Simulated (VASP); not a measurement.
# YHg (Pm-3m) in VASP: further runs

Runs on YHg. Level: r2SCAN. Tasks: relaxation of cell and atoms, single point.

Everything below comes from runs of VASP 6.6.1. Logs are shortened: lines on timing, memory, paths and dates and some standing lists are left out, and cuts for length are marked.

### 1 The cell of the first run

Symmetry: Pm-3m, No. 221, cubic system. The conventional cell has a = 3.706 Å, b = 3.706 Å, c = 3.706 Å, α = 90.00°, β = 90.00°, γ = 90.00°. Within 4.2 Å of Y (site symmetry m-3m) lie 8 Hg at 3.21 Å and 6 Y at 3.71 Å. Hg (site symmetry m-3m) has 8 Y at 3.21 Å and 6 Hg at 3.71 Å within 4.2 Å.

### 2 Relaxation of cell and atoms, r2SCAN

File POSCAR:

```
YHg
1.0
    3.7062350000      0.0000000000      0.0000000000
    0.0000000000      3.7062350000      0.0000000000
    0.0000000000      0.0000000000      3.7062350000
Y Hg
1 1
Direct
    0.5000000000      0.5000000000      0.5000000000
    0.0000000000      0.0000000000      0.0000000000
```

File INCAR.step1:

```
ALGO = Normal ; EDIFF = 1E-4
ENCUT = 600 ; GGA = PE
ISMEAR = 0 ; LASPH = True
LCHARG = False ; LREAL = False
LWAVE = True ; NELM = 100
PREC = Accurate ; SIGMA = 0.1
```

File INCAR.step2:

```
ALGO = Normal ; EDIFF = 1E-6
EDIFFG = -0.02 ; ENCUT = 600
IBRION = 2 ; ISIF = 3
ISMEAR = 0 ; ISTART = 1
LASPH = True ; LCHARG = False
LMIXTAU = True ; LREAL = False
LWAVE = False ; METAGGA = R2SCAN
NELM = 100 ; NSW = 70
PREC = Accurate ; SIGMA = 0.1
```

File KPOINTS:

```
k-points
0
Gamma
  16 16 16
```

Potentials or basis: VASP PAW PBE potentials, release 64 (Y_sv, Hg).

Run with:

```
cat potpaw_PBE.64/Y_sv/POTCAR potpaw_PBE.64/Hg/POTCAR > POTCAR
cp INCAR.step1 INCAR
mpirun -np 1 vasp_std > vasp.out
cp INCAR.step2 INCAR
mpirun -np 1 vasp_std > vasp.out
```

OUTCAR:

```text
EDIFF = 1E-6
   EDIFFG = -0.02
   ENCUT = 600
   IBRION = 2
   ISIF = 3
   ISMEAR = 0
   ISTART = 1
   LASPH = True
   LREAL = False
   METAGGA = R2SCAN
   NELM = 100
   NSW = 70
   PREC = Accurate

 ion  position               nearest neighbor table
   1  0.500  0.500  0.500-   2 3.21   2 3.21   2 3.21   2 3.21   2 3.21   2 3.21   2 3.21   2 3.21

   2  0.000  0.000  0.000-   1 3.21   1 3.21   1 3.21   1 3.21   1 3.21   1 3.21   1 3.21   1 3.21

  LATTYP: Found a simple cubic cell.
 ALAT       =     3.7062350000

  Lattice vectors:

 A1 = (   3.7062350000,   0.0000000000,   0.0000000000)
 A2 = (   0.0000000000,   3.7062350000,   0.0000000000)
 A3 = (   0.0000000000,   0.0000000000,   3.7062350000)

Analysis of symmetry for initial positions (statically):
=====================================================================
 Subroutine PRICEL returns:
 Original cell was already a primitive cell.

 Routine SETGRP: Setting up the symmetry group for a
 simple cubic supercell.

 Subroutine GETGRP returns: Found 48 space group operations
 (whereof 48 operations were pure point group operations)
 out of a pool of 48 trial point group operations.

The static configuration has the point symmetry O_h .

Analysis of symmetry for dynamics (positions and initial velocities):
=====================================================================
 Subroutine PRICEL returns:
 Original cell was already a primitive cell.

 Routine SETGRP: Setting up the symmetry group for a
 simple cubic supercell.

 Subroutine GETGRP returns: Found 48 space group operations
 (whereof 48 operations were pure point group operations)
 out of a pool of 48 trial point group operations.

The dynamic configuration has the point symmetry O_h .

 Subroutine INISYM returns: Found 48 space group operations
 (whereof 48 operations are pure point group operations),
 and found     1 'primitive' translations

----------------------------------------------------------------------------------------

                                     Primitive cell

  volume of cell :      50.9095

  direct lattice vectors                    reciprocal lattice vectors
     3.706235000  0.000000000  0.000000000     0.269815595  0.000000000  0.000000000
     0.000000000  3.706235000  0.000000000     0.000000000  0.269815595  0.000000000
     0.000000000  0.000000000  3.706235000     0.000000000  0.000000000  0.269815595

  length of vectors
     3.706235000  3.706235000  3.706235000     0.269815595  0.269815595  0.269815595

  position of ions in fractional coordinates (direct lattice)
     0.500000000  0.500000000  0.500000000
     0.000000000  0.000000000  0.000000000

  ion indices of the primitive-cell ions
   primitive index   ion index
                 1           1
                 2           2

----------------------------------------------------------------------------------------

 KPOINTS: k-points

Automatic generation of k-mesh.
 Grid dimensions read from file:
 generate k-points for:   16   16   16

 Generating k-lattice:

  Cartesian coordinates                     Fractional coordinates (reciprocal lattice)
     0.016863475  0.000000000  0.000000000     0.062500000  0.000000000  0.000000000
     0.000000000  0.016863475  0.000000000     0.000000000  0.062500000  0.000000000
     0.000000000  0.000000000  0.016863475     0.000000000  0.000000000  0.062500000

  Length of vectors
     0.016863475  0.016863475  0.016863475

  Shift w.r.t. Gamma in fractional coordinates (k-lattice)
     0.000000000  0.000000000  0.000000000

 Subroutine IBZKPT returns following result:
 ===========================================

 Found    165 irreducible k-points:

 Following reciprocal coordinates:
            Coordinates               Weight
  0.000000  0.000000  0.000000      1.000000
  0.062500  0.000000  0.000000      6.000000
  0.125000  0.000000  0.000000      6.000000
  0.187500  0.000000  0.000000      6.000000
  0.250000  0.000000  0.000000      6.000000
  0.312500  0.000000  0.000000      6.000000
[... 16 lines left out ...]
  0.437500  0.125000  0.000000     24.000000
  0.500000  0.125000  0.000000     12.000000
 [... further k-points ...]
   k-points           NKPTS =    165   k-points in BZ     NKDIM =    165   number of bands    NBANDS=     15
   number of dos      NEDOS =    301   number of ions     NIONS =      2
   total plane-waves  NPLWV =  27000
   dimension x,y,z NGX =    30 NGY =   30 NGZ =   30
   dimension x,y,z NGXF=    60 NGYF=   60 NGZF=   60
   ions per type =               1   1
   NGX,Y,Z   is equivalent  to a cutoff of  13.46, 13.46, 13.46 a.u.
   NGXF,Y,Z  is equivalent  to a cutoff of  26.91, 26.91, 26.91 a.u.
 SYSTEM =  unknown system
   PREC   = accura    normal or accurate (medium, high low for compatibility)
   ISTART =      1    job   : 0-new  1-cont  2-samecut
   ICHARG =      0    charge: 1-file 2-atom 10-const
   ISPIN  =      1    spin polarized calculation?
   LNONCOLLINEAR =      F non collinear calculations
   LSORBIT =      F    spin-orbit coupling
   LASPH  =      T    aspherical Exc in radial PAW
   ENCUT  =  600.0 eV  44.10 Ry    6.64 a.u.   7.40  7.40  7.40*2*pi/ulx,y,z
   NELM   =    100;   NELMIN=  2; NELMDL=  0     # of ELM steps
   EDIFF  = 0.1E-05   stopping-criterion for ELM
   LREAL  =      F    real-space projection
   EDIFFG = -.2E-01   stopping-criterion for IOM
   NSW    =     70    number of steps for IOM
   IBRION =      2    ionic relax: 0-MD 1-quasi-New 2-CG
   NFREE  =      1    steps in history (QN), initial steepest desc. (CG)
   ISIF   =      3    stress and relaxation
   ISYM   =      2    0-nonsym 1-usesym 2-fastsym
   POTIM  = 0.5000    time-step for ionic-motion
   TEBEG  =    0.0;   TEEND  =   0.0 temperature during run
   PSTRESS=    0.0 pullay stress
   NELECT =      23.0000    total number of electrons
   NUPDOWN=      -1.0000    fix difference up-down
   EMIN   =  10.00;   EMAX   =-10.00  energy-range for DOS
   EFERMI =   0.00;   METHOD = LEGACY
   ISMEAR =     0;   SIGMA  =   0.10  broadening in eV -4-tet -1-fermi 0-gaus
   EFERMI_NEDOS =   21; number of points for ismear=-14 and -15
   IALGO  =     38    algorithm
   IMIX   =      4    mixing-type and parameters
     AMIX     =   0.40;   BMIX     =  1.00
     AMIX_MAG =   1.60;   BMIX_MAG =  1.00
  volume/ion in A,a.u.               =      25.45       171.78
  Fermi-wavevector in a.u.,A,eV,Ry     =   1.256178  2.373832 21.469762  1.577983
  Thomas-Fermi vector in A             =   2.389899
   LORBIT       =      0    0 simple, 1 ext, 2 COOP (PROOUT), +10 PAW based schemes
   METAGGA = R2SCAN    functional components
   LHFCALC =     F    Hartree Fock is set to
   AEXX    =    0.0000 exact exchange contribution
   IVDW    =     0    specifies the selected vdW correction
   LEPSILON=     F    determine dielectric tensor
   LRPA    =     F    only Hartree local field effects (RPA)
 conjugate gradient relaxation of ions
 non-spin polarized calculation
 Gauss-broadening in eV      SIGMA  =   0.10
  energy-cutoff  :      600.00
  volume of cell :       50.91
 maximum number of plane-waves:      1743
 NGX is ok and might be reduce to    30
   NGX = 15   NGY = 15   NGZ = 15

 number of electron      22.9999996 magnetization

 Free energy of the ion-electron system (eV)
  ---------------------------------------------------
  ext. energy  EPLUGINS =         0.00000000
  ---------------------------------------------------
  free energy    TOTEN  =       -70.86137582 eV

  energy without entropy =      -70.85506561  energy(sigma->0) =      -70.85822071

 E-fermi :   3.9716     XC(G=0): -11.2798

 val. band max:        3.9525612796   @ k =   0.5000   0.3125   0.0000
 cond. band min:       3.9838279688   @ k =   0.1875   0.1250   0.1250
 fundamental gap:      0.0312666892
 Fermi energy:         3.9715539418

 k-point     1 :       0.0000    0.0000    0.0000
  band No.  band energies     occupation
      1     -40.9627      2.00000
      2     -20.1779      2.00000
      3     -20.1779      2.00000
      4     -20.1779      2.00000
      5      -4.4073      2.00000
      6      -4.1896      2.00000
      7      -4.1896      2.00000
      8      -3.5915      2.00000
      9      -3.5915      2.00000
     10      -3.5915      2.00000
     11       4.3649      0.00000
     12       4.3649      0.00000
     13       7.9158      0.00000
     14       7.9158      0.00000
     15       7.9158      0.00000

 k-point     2 :       0.0625    0.0000    0.0000
  band No.  band energies     occupation
      1     -40.9621      2.00000
      2     -20.1875      2.00000
      3     -20.1773      2.00000
      4     -20.1773      2.00000
      5      -4.3517      2.00000
      6      -4.1840      2.00000
      7      -4.1681      2.00000
      8      -3.5964      2.00000
      9      -3.5964      2.00000
     10      -3.5893      2.00000
     11       4.3381      0.00000
     12       4.3582      0.00000
     13       7.4654      0.00000
     14       7.4654      0.00000
     15       7.9076      0.00000

 k-point     3 :       0.1250    0.0000    0.0000
  band No.  band energies     occupation
      1     -40.9605      2.00000
      2     -20.2144      2.00000
      3     -20.1755      2.00000
      4     -20.1755      2.00000
      5      -4.2146      2.00000
      6      -4.1679      2.00000
      7      -4.0778      2.00000
      8      -3.6103      2.00000
      9      -3.6103      2.00000
     10      -3.5829      2.00000
     11       4.2026      0.00109
     12       4.3388      0.00000
     13       6.8853      0.00000
     14       6.8853      0.00000
     15       7.6522      0.00000
[... 343 lines left out ...]
 k-point    23 :       0.4375    0.1250    0.0000
  band No.  band energies     occupation
      1     -40.9457      2.00000
      2     -20.4058      2.00000
      3     -20.1939      2.00000
      4     -20.1580      2.00000
      5      -4.0153      2.00000
      6      -3.8051      2.00000
      7      -3.7592      2.00000
      8      -3.7311      2.00000
      9      -3.5816      2.00000
     10      -1.6483      2.00000
     11       0.8842      2.00000
     12       4.3523      0.00000
     13       4.9463      0.00000
     14       5.3525      0.00000
     15       7.5698      0.00000

 k-point    24 :       0.5000    0.1250    0.0000
  band No.  band energies     occupation
      1     -40.9452      2.00000
      2     -20.4147      2.00000
      3     -20.1931      2.00000
      4     -20.1573      2.00000
      5      -4.0099      2.00000
      6      -3.8027      2.00000
      7      -3.7531      2.00000
      8      -3.7357      2.00000
      9      -3.5817      2.00000
     10      -1.3723      2.00000
     11       0.5445      2.00000
     12       4.3673      0.00000
     13       4.8948      0.00000
     14       5.3092      0.00000
     15       7.5666      0.00000

 [... further k-points ...]

------------------------ aborting loop because EDIFF is reached ----------------------------------------

  FORCE on cell =-STRESS in cart. coord.  units (eV):
  Direction    XX          YY          ZZ          XY          YZ          ZX
  --------------------------------------------------------------------------------------
  -------------------------------------------------------------------------------------
  Total       -0.0075854     -0.0075854     -0.0075854      0.0000000      0.0000000      0.0000000
  in kB       -0.2387206     -0.2387206     -0.2387206      0.0000000      0.0000000      0.0000000
  external PRESSURE =      -0.2387206 kB  Pullay stress =       0.0000000 kB

 VOLUME and BASIS-vectors are now :
 -----------------------------------------------------------------------------
  energy-cutoff  :      600.00
  volume of cell :       50.91
      direct lattice vectors                 reciprocal lattice vectors
     3.706235000  0.000000000  0.000000000     0.269815595  0.000000000  0.000000000
     0.000000000  3.706235000  0.000000000     0.000000000  0.269815595  0.000000000
     0.000000000  0.000000000  3.706235000     0.000000000  0.000000000  0.269815595

 POSITION                                       TOTAL-FORCE (eV/Angst)
 -----------------------------------------------------------------------------------
      1.85312      1.85312      1.85312         0.000000      0.000000      0.000000
      0.00000      0.00000      0.00000         0.000000      0.000000      0.000000
 -----------------------------------------------------------------------------------
    total drift:                                0.000000      0.000000     -0.000000

  FREE ENERGIE OF THE ION-ELECTRON SYSTEM (eV)
  ---------------------------------------------------
  free  energy   TOTEN  =       -70.8613758152 eV

  energy  without entropy=      -70.8550656075  energy(sigma->0) =      -70.85822071

 reached required accuracy - stopping structural energy minimisation
```

It took 4.8 min on 1 thread of AMD EPYC 9R45 (Zen 5), shared host; peak memory 0.31 GiB.

Results:

* Free energy: -70.8614 eV
* Pressure after relaxing: 0.0 GPa
* Band gap on the k mesh: zero (an odd number of electrons rules out a gap without spin polarisation)

Final structure:
```yaml
crystal:
  lattice:
    - [3.70623, 0.00000, 0.00000]
    - [0.00000, 3.70623, 0.00000]
    - [0.00000, 0.00000, 3.70623]
  atoms:
    - { symbol: Y, position: [0.50000, 0.50000, 0.50000] }
    - { symbol: Hg, position: [0.00000, 0.00000, 0.00000] }
```

Caveat: the relaxation stopped at its first step, so nothing moved; the PAW data sets were made with another functional, which shifts forces and pressure a little; spin-orbit coupling is left out, which moves the levels of the heavy elements.

### 3 Single point, r2SCAN

POSCAR is that of step 2.

File INCAR.step1:

```
PREC = Accurate
ENCUT = 520
ISMEAR = 0
SIGMA = 0.1
LREAL = False
LASPH = True
NELM = 100
NBANDS = 18
GGA = PE
ALGO = Normal
EDIFF = 1E-4
LWAVE = True
LCHARG = False
```

File INCAR.step2:

```
PREC = Accurate
ENCUT = 520
EDIFF = 1E-7
ISMEAR = 0
SIGMA = 0.1
LREAL = False
LASPH = True
NELM = 100
ALGO = Normal
ISIF = 2
LWAVE = False
LCHARG = True
METAGGA = R2SCAN
LMIXTAU = True
LELF = True
LVHAR = True
NBANDS = 18
ISTART = 1
```

File KPOINTS:

```
Automatic mesh
0
Gamma
  16 16 16
```

Potentials or basis: VASP PAW PBE potentials, release 64 (Y_sv, Hg).

Run with:

```
cat potpaw_PBE.64/Y_sv/POTCAR potpaw_PBE.64/Hg/POTCAR > POTCAR
cp INCAR.step1 INCAR
mpirun -np 1 vasp_std > vasp.out
cp INCAR.step2 INCAR
mpirun -np 1 vasp_std > vasp.out
```

It took 16 min on 1 thread of AMD EPYC, shared host; peak memory 0.29 GiB.

It converged, with:

- Free energy: -70.8608 eV
- Pressure: -0.1 GPa
- Band gap on the k mesh: zero (an odd number of electrons rules out a gap without spin polarisation)

Levels at points of the mesh, in eV from the Fermi level:
```tsv
k point	band 9	band 10	band 11	band 12	band 13	band 14	band 15	band 16
(0.00, 0.00, 0.00)	-7.56	-7.56	0.39	0.39	3.94	3.94	3.94	4.48
(0.50, 0.00, 0.00)	-7.50	-5.36	-3.74	0.20	1.12	1.12	3.73	4.93
(0.50, 0.50, 0.00)	-7.15	-4.80	-0.77	-0.77	0.68	2.98	2.98	4.87
(0.50, 0.50, 0.50)	-7.14	-2.12	-2.12	-2.12	-2.09	4.99	4.99	5.55
```

Caveat: the PAW data sets were made with another functional, which shifts forces and pressure a little; spin-orbit coupling is left out, which moves the levels of the heavy elements.
